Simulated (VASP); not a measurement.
# LaS (Fm-3m) in VASP: notebook

The runs below take LaS through single point, with PBEsol.

Program: VASP 6.6.1. These are calculated values, not measurements. Logs are shortened: lines on timing, memory, paths and dates and some standing lists are left out, and cuts for length are marked.

**1. The cell of the first run**

Symmetry: Fm-3m, No. 225, cubic system. The conventional cell has a = 5.298 Å, b = 5.298 Å, c = 5.298 Å, α = 90.00°, β = 90.00°, γ = 90.00°. La (site symmetry m-3m) has 6 S at 2.65 Å within 3.5 Å. S (site symmetry m-3m) has 6 La at 2.65 Å within 3.5 Å.

**2. Single point, PBEsol**

File INCAR:

```
PREC = Accurate
ENCUT = 500
EDIFF = 1E-6
ISMEAR = 0
SIGMA = 0.1
LREAL = F
LASPH = T
NELM = 200
ALGO = Normal
ISIF = 2
LWAVE = F
LCHARG = F
GGA = PS
NBANDS = 16
GGA_COMPAT = F
LMAXMIX = 6
```

File KPOINTS:

```
Automatic mesh
0
Gamma
  14 14 14
```

File POSCAR:

```
LaS
1.0
    0.0000000000      2.6491564970      2.6491564970
    2.6491564970      0.0000000000      2.6491564970
    2.6491564970      2.6491564970      0.0000000000
La S
1 1
Direct
    0.0000000000      0.0000000000      0.0000000000
    0.5000000000      0.5000000000      0.5000000000
```

Potentials or basis: VASP PAW PBE potentials, release 64 (La, S).

The run is started by

```sh
$ cat potpaw_PBE.64/La/POTCAR potpaw_PBE.64/S/POTCAR > POTCAR
$ mpirun -np 1 vasp_std > vasp.out
```

OUTCAR:

```text
PREC = Accurate
   ENCUT = 500
   EDIFF = 1E-6
   ISMEAR = 0
   LREAL = F
   LASPH = T
   NELM = 200
   ISIF = 2
   GGA = PS

 ion  position               nearest neighbor table
   1  0.000  0.000  0.000-   2 2.65   2 2.65   2 2.65   2 2.65   2 2.65   2 2.65
   2  0.500  0.500  0.500-   1 2.65   1 2.65   1 2.65   1 2.65   1 2.65   1 2.65

  LATTYP: Found a face centered cubic cell.
 ALAT       =     5.2983129940

  Lattice vectors:

 A1 = (   0.0000000000,   2.6491564970,   2.6491564970)
 A2 = (   2.6491564970,   0.0000000000,   2.6491564970)
 A3 = (   2.6491564970,   2.6491564970,   0.0000000000)

Analysis of symmetry for initial positions (statically):
=====================================================================
 Subroutine PRICEL returns:
 Original cell was already a primitive cell.

 Routine SETGRP: Setting up the symmetry group for a
 face centered cubic supercell.

 Subroutine GETGRP returns: Found 48 space group operations
 (whereof 48 operations were pure point group operations)
 out of a pool of 48 trial point group operations.

The static configuration has the point symmetry O_h .

Analysis of symmetry for dynamics (positions and initial velocities):
=====================================================================
 Subroutine PRICEL returns:
 Original cell was already a primitive cell.

 Routine SETGRP: Setting up the symmetry group for a
 face centered cubic supercell.

 Subroutine GETGRP returns: Found 48 space group operations
 (whereof 48 operations were pure point group operations)
 out of a pool of 48 trial point group operations.

The dynamic configuration has the point symmetry O_h .

 Subroutine INISYM returns: Found 48 space group operations
 (whereof 48 operations are pure point group operations),
 and found     1 'primitive' translations

----------------------------------------------------------------------------------------

                                     Primitive cell

  volume of cell :      37.1837

  direct lattice vectors                    reciprocal lattice vectors
     0.000000000  2.649156497  2.649156497    -0.188739322  0.188739322  0.188739322
     2.649156497  0.000000000  2.649156497     0.188739322 -0.188739322  0.188739322
     2.649156497  2.649156497  0.000000000     0.188739322  0.188739322 -0.188739322

  length of vectors
     3.746473047  3.746473047  3.746473047     0.326906094  0.326906094  0.326906094

  position of ions in fractional coordinates (direct lattice)
     0.000000000  0.000000000  0.000000000
     0.500000000  0.500000000  0.500000000

  ion indices of the primitive-cell ions
   primitive index   ion index
                 1           1
                 2           2

----------------------------------------------------------------------------------------

 KPOINTS: Automatic mesh

Automatic generation of k-mesh.
 Grid dimensions read from file:
 generate k-points for:   14   14   14

 Generating k-lattice:

  Cartesian coordinates                     Fractional coordinates (reciprocal lattice)
    -0.013481380  0.013481380  0.013481380     0.071428571  0.000000000  0.000000000
     0.013481380 -0.013481380  0.013481380     0.000000000  0.071428571  0.000000000
     0.013481380  0.013481380 -0.013481380     0.000000000  0.000000000  0.071428571

  Length of vectors
     0.023350435  0.023350435  0.023350435

  Shift w.r.t. Gamma in fractional coordinates (k-lattice)
     0.000000000  0.000000000  0.000000000

 Subroutine IBZKPT returns following result:
 ===========================================

 Found    104 irreducible k-points:

 Following reciprocal coordinates:
            Coordinates               Weight
  0.000000  0.000000  0.000000      1.000000
  0.071429  0.000000  0.000000      8.000000
  0.142857  0.000000  0.000000      8.000000
  0.214286  0.000000  0.000000      8.000000
  0.285714  0.000000  0.000000      8.000000
  0.357143  0.000000  0.000000      8.000000
[... 16 lines left out ...]
  0.214286  0.142857  0.000000     24.000000
  0.285714  0.142857  0.000000     24.000000
 [... further k-points ...]
   k-points           NKPTS =    104   k-points in BZ     NKDIM =    104   number of bands    NBANDS=     16
   number of dos      NEDOS =    301   number of ions     NIONS =      2
   total plane-waves  NPLWV =  21952
   dimension x,y,z NGX =    28 NGY =   28 NGZ =   28
   dimension x,y,z NGXF=    56 NGYF=   56 NGZF=   56
   ions per type =               1   1
   NGX,Y,Z   is equivalent  to a cutoff of  12.42, 12.42, 12.42 a.u.
   NGXF,Y,Z  is equivalent  to a cutoff of  24.85, 24.85, 24.85 a.u.
 SYSTEM =  unknown system
   PREC   = accura    normal or accurate (medium, high low for compatibility)
   ISTART =      0    job   : 0-new  1-cont  2-samecut
   ICHARG =      2    charge: 1-file 2-atom 10-const
   ISPIN  =      1    spin polarized calculation?
   LNONCOLLINEAR =      F non collinear calculations
   LSORBIT =      F    spin-orbit coupling
   LASPH  =      T    aspherical Exc in radial PAW
   ENCUT  =  500.0 eV  36.75 Ry    6.06 a.u.   6.83  6.83  6.83*2*pi/ulx,y,z
   NELM   =    200;   NELMIN=  2; NELMDL= -5     # of ELM steps
   EDIFF  = 0.1E-05   stopping-criterion for ELM
   LREAL  =      F    real-space projection
   EDIFFG = 0.1E-04   stopping-criterion for IOM
   NSW    =      0    number of steps for IOM
   IBRION =     -1    ionic relax: 0-MD 1-quasi-New 2-CG
   NFREE  =      0    steps in history (QN), initial steepest desc. (CG)
   ISIF   =      2    stress and relaxation
   ISYM   =      2    0-nonsym 1-usesym 2-fastsym
   POTIM  = 0.5000    time-step for ionic-motion
   TEBEG  =    0.0;   TEEND  =   0.0 temperature during run
   PSTRESS=    0.0 pullay stress
   NELECT =      17.0000    total number of electrons
   NUPDOWN=      -1.0000    fix difference up-down
   EMIN   =  10.00;   EMAX   =-10.00  energy-range for DOS
   EFERMI =   0.00;   METHOD = LEGACY
   ISMEAR =     0;   SIGMA  =   0.10  broadening in eV -4-tet -1-fermi 0-gaus
   EFERMI_NEDOS =   21; number of points for ismear=-14 and -15
   IALGO  =     38    algorithm
   IMIX   =      4    mixing-type and parameters
     AMIX     =   0.40;   BMIX     =  1.00
     AMIX_MAG =   1.60;   BMIX_MAG =  1.00
  volume/ion in A,a.u.               =      18.59       125.46
  Fermi-wavevector in a.u.,A,eV,Ry     =   1.261170  2.383265 21.640733  1.590549
  Thomas-Fermi vector in A             =   2.394642
   LORBIT       =      0    0 simple, 1 ext, 2 COOP (PROOUT), +10 PAW based schemes
   GGA     = PS    functional components
   LHFCALC =     F    Hartree Fock is set to
   AEXX    =    0.0000 exact exchange contribution
   IVDW    =     0    specifies the selected vdW correction
   LEPSILON=     F    determine dielectric tensor
   LRPA    =     F    only Hartree local field effects (RPA)
 non-spin polarized calculation
 Gauss-broadening in eV      SIGMA  =   0.10
  energy-cutoff  :      500.00
  volume of cell :       37.18
 maximum number of plane-waves:       960
   NGX = 13   NGY = 13   NGZ = 13

 number of electron      17.0000000 magnetization

 Free energy of the ion-electron system (eV)
  ---------------------------------------------------
  ext. energy  EPLUGINS =         0.00000000
  ---------------------------------------------------
  free energy    TOTEN  =       -12.91729517 eV

  energy without entropy =      -12.91268074  energy(sigma->0) =      -12.91498796

 E-fermi :  11.9127     XC(G=0): -11.6273

 val. band max:       11.8998856885   @ k =   0.5000   0.2143   0.0000
 cond. band min:      11.9206566318   @ k =  -0.1429   0.0714   0.0000
 fundamental gap:      0.0207709433
 Fermi energy:        11.9127123022

 k-point     1 :       0.0000    0.0000    0.0000
  band No.  band energies     occupation
      1     -20.1007      2.00000
      2      -3.3704      2.00000
      3      -3.3704      2.00000
      4      -3.3704      2.00000
      5      -2.0219      2.00000
      6       8.9367      2.00000
[... 8 lines left out ...]
     15      15.7894      0.00000
     16      15.7894      0.00000

 k-point     2 :       0.0714    0.0000    0.0000
  band No.  band energies     occupation
      1     -20.0857      2.00000
      2      -3.7678      2.00000
      3      -3.3768      2.00000
      4      -3.3768      2.00000
      5      -1.6224      2.00000
      6       8.7105      2.00000
[... 8 lines left out ...]
     15      15.7911      0.00000
     16      15.8034      0.00000

 k-point     3 :       0.1429    0.0000    0.0000
  band No.  band energies     occupation
      1     -20.0432      2.00000
      2      -4.4570      2.00000
      3      -3.3945      2.00000
      4      -3.3945      2.00000
      5      -0.9264      2.00000
      6       8.1477      2.00000
[... 8 lines left out ...]
     15      15.7957      0.00000
     16      15.8472      0.00000

 k-point     4 :       0.2143    0.0000    0.0000
  band No.  band energies     occupation
      1     -19.9807      2.00000
      2      -5.1351      2.00000
      3      -3.4196      2.00000
      4      -3.4196      2.00000
      5      -0.2340      2.00000
      6       7.4512      2.00000
[... 8 lines left out ...]
     15      15.8023      0.00000
     16      15.9262      0.00000
[... 324 lines left out ...]
 k-point    22 :       0.1429    0.1429    0.0000
  band No.  band energies     occupation
      1     -20.0246      2.00000
      2      -4.4544      2.00000
      3      -3.5250      2.00000
      4      -3.5250      2.00000
      5      -0.7913      2.00000
      6       7.2200      2.00000
[... 8 lines left out ...]
     15      15.7768      0.00000
     16      15.8801      0.00000

 k-point    23 :       0.2143    0.1429    0.0000
  band No.  band energies     occupation
      1     -19.9785      2.00000
      2      -4.8567      2.00000
      3      -3.5917      2.00000
      4      -3.5629      2.00000
      5      -0.4536      2.00000
      6       6.8404      2.00000
[... 8 lines left out ...]
     15      15.7682      0.00000
     16      15.9410      0.00000

 k-point    24 :       0.2857    0.1429    0.0000
  band No.  band energies     occupation
      1     -19.9174      2.00000
      2      -5.3403      2.00000
      3      -3.6419      2.00000
      4      -3.5896      2.00000
      5      -0.1107      2.00000
      6       6.6124      2.00000
[... 8 lines left out ...]
     15      15.7567      0.00000
     16      16.0244      0.00000

 [... further k-points ...]

------------------------ aborting loop because EDIFF is reached ----------------------------------------

  FORCE on cell =-STRESS in cart. coord.  units (eV):
  Direction    XX          YY          ZZ          XY          YZ          ZX
  --------------------------------------------------------------------------------------
  -------------------------------------------------------------------------------------
  Total       10.3970359     10.3970359     10.3970359      0.0000000     -0.0000000      0.0000000
  in kB      447.9889359    447.9889359    447.9889359      0.0000000     -0.0000000      0.0000000
  external PRESSURE =     447.9889359 kB  Pullay stress =       0.0000000 kB

 VOLUME and BASIS-vectors are now :
 -----------------------------------------------------------------------------
  energy-cutoff  :      500.00
  volume of cell :       37.18
      direct lattice vectors                 reciprocal lattice vectors
     0.000000000  2.649156497  2.649156497    -0.188739322  0.188739322  0.188739322
     2.649156497  0.000000000  2.649156497     0.188739322 -0.188739322  0.188739322
     2.649156497  2.649156497  0.000000000     0.188739322  0.188739322 -0.188739322

 POSITION                                       TOTAL-FORCE (eV/Angst)
 -----------------------------------------------------------------------------------
      0.00000      0.00000      0.00000        -0.000000     -0.000000      0.000000
      2.64916      2.64916      2.64916         0.000000      0.000000     -0.000000
 -----------------------------------------------------------------------------------
    total drift:                                0.000000      0.000000      0.000000

  FREE ENERGIE OF THE ION-ELECTRON SYSTEM (eV)
  ---------------------------------------------------
  free  energy   TOTEN  =       -12.9172951691 eV

  energy  without entropy=      -12.9126807411  energy(sigma->0) =      -12.91498796
```

Wall time 91 s (1 thread of Intel Xeon 8481C, shared host); peak memory 0.22 GiB.

Results:

| Quantity | Value |
| --- | --- |
| Free energy | -12.9173 eV |
| Pressure | 44.8 GPa |
| Band gap on the k mesh | zero (an odd number of electrons rules out a gap without spin polarisation) |

Levels at points of the mesh, in eV from the Fermi level:
```
           k point  band 4  band 5  band 6  band 7  band 8  band 9  band 10  band 11  band 12  band 13
(0.00, 0.00, 0.00)  -15.28  -13.93   -2.98   -2.98   -2.98    0.12     0.12     0.12     1.53     1.53
(0.50, 0.00, 0.00)  -15.41  -10.60   -6.25   -5.33   -5.33    2.01     2.67     2.67     3.48     3.48
(0.50, 0.50, 0.00)  -16.05  -14.28   -2.68   -2.47   -2.47   -2.10     3.14     3.15     3.42     3.42
```

Caveat: the cell stands under pressure; the PAW data sets were made with another functional, which shifts forces and pressure a little; spin-orbit coupling is left out, which moves the levels of the heavy elements; an odd number of electrons without spin polarisation forces a metal; a magnetic or distorted state may lie lower.

**3. Single point, PBEsol**

This run uses another cell than the first one, of 17.64 Å³/atom.

File INCAR:

```
  PREC = Accurate
  ENCUT = 500
  EDIFF = 1E-6
  ISMEAR = 0
  SIGMA = 0.1
  LREAL = False
  LASPH = True
  NELM = 200
  ALGO = Normal
  ISIF = 2
  LWAVE = False
  LCHARG = False
  GGA = PS
  NBANDS = 16
  GGA_COMPAT = False
  LMAXMIX = 6
```

File KPOINTS:

```
regular mesh
0
Gamma
  14 14 14
```

File POSCAR:

```
LaS
1.0
    0.0000000000      2.6031123111      2.6031123111
    2.6031123111      0.0000000000      2.6031123111
    2.6031123111      2.6031123111      0.0000000000
La S
1 1
Direct
    0.0000000000      0.0000000000      0.0000000000
    0.5000000000      0.5000000000      0.5000000000
```

Potentials or basis: VASP PAW PBE potentials, release 64 (La, S).

The run is started by

```sh
$ cat potpaw_PBE.64/La/POTCAR potpaw_PBE.64/S/POTCAR > POTCAR
$ mpirun -np 1 vasp_std > vasp.out
```

Run time: 47 s. Hardware: 1 thread of Intel Xeon 8481C, shared host; peak memory 0.22 GiB.

The run converged. Its results:

```
Free energy            : -12.2982 eV
Pressure               : 59.8 GPa
Band gap on the k mesh : zero (an odd number of electrons rules out a gap without spin polarisation)
```

Levels at points of the mesh, in eV from the Fermi level:
```tsv
k point	band 6	band 7	band 8	band 9	band 10	band 11	band 12	band 13
(0.00, 0.00, 0.00)	-2.88	-2.88	-2.88	0.11	0.11	0.11	1.61	1.61
(0.50, 0.00, 0.00)	-6.29	-5.43	-5.43	2.19	2.86	2.86	3.79	3.79
(0.50, 0.50, 0.00)	-2.84	-2.22	-2.22	-1.64	3.41	3.42	3.65	3.73
```

Caveat: the cell stands under pressure; the PAW data sets were made with another functional, which shifts forces and pressure a little; spin-orbit coupling is left out, which moves the levels of the heavy elements; an odd number of electrons without spin polarisation forces a metal; a magnetic or distorted state may lie lower.

**4. Single point, PBEsol**

This run uses another cell than the first one, of 21.15 Å³/atom.

File INCAR:

```
PREC = Accurate
ENCUT = 500
EDIFF = 1E-6
ISMEAR = 0
SIGMA = 0.1
LREAL = False
LASPH = True
NELM = 200
ALGO = Normal
ISIF = 2
LWAVE = False
LCHARG = False
GGA = PS
NBANDS = 16
GGA_COMPAT = False
LMAXMIX = 6
```

File KPOINTS:

```
Automatic mesh
0
Gamma
  14 14 14
```

File POSCAR:

```
LaS
1.0
    0.0000000000      2.7655466571      2.7655466571
    2.7655466571      0.0000000000      2.7655466571
    2.7655466571      2.7655466571      0.0000000000
La S
1 1
Direct
    0.0000000000      0.0000000000      0.0000000000
    0.5000000000      0.5000000000      0.5000000000
```

The run is started by

```sh
$ cat potpaw_PBE.64/La/POTCAR potpaw_PBE.64/S/POTCAR > POTCAR
$ mpirun -np 1 vasp_std > vasp.out
```

Wall time 1.9 min (1 thread of Intel Xeon 8481C, shared host); peak memory 0.24 GiB.

Results (log left out):

| Quantity | Value |
| --- | --- |
| Free energy | -13.8779 eV |
| Pressure | 17.9 GPa |
| Band gap on the k mesh | zero (an odd number of electrons rules out a gap without spin polarisation) |

Levels at points of the mesh, in eV from the Fermi level:
```csv
k point,band 5,band 6,band 7,band 8,band 9,band 10,band 11,band 12
"(0.00, 0.00, 0.00)",-14.00,-3.14,-3.14,-3.14,0.15,0.15,0.15,1.35
"(0.50, 0.00, 0.00)",-11.50,-6.09,-5.08,-5.08,1.62,2.19,2.19,2.77
"(0.50, 0.50, 0.00)",-14.06,-2.98,-2.94,-2.94,-2.33,2.52,2.53,2.73
```

Caveat: the cell stands under pressure; the PAW data sets were made with another functional, which shifts forces and pressure a little; spin-orbit coupling is left out, which moves the levels of the heavy elements; an odd number of electrons without spin polarisation forces a metal; a magnetic or distorted state may lie lower.

[end of part 1 of 2]

The gap in the log of VASP goes by the Fermi energy; the results here count the filled bands.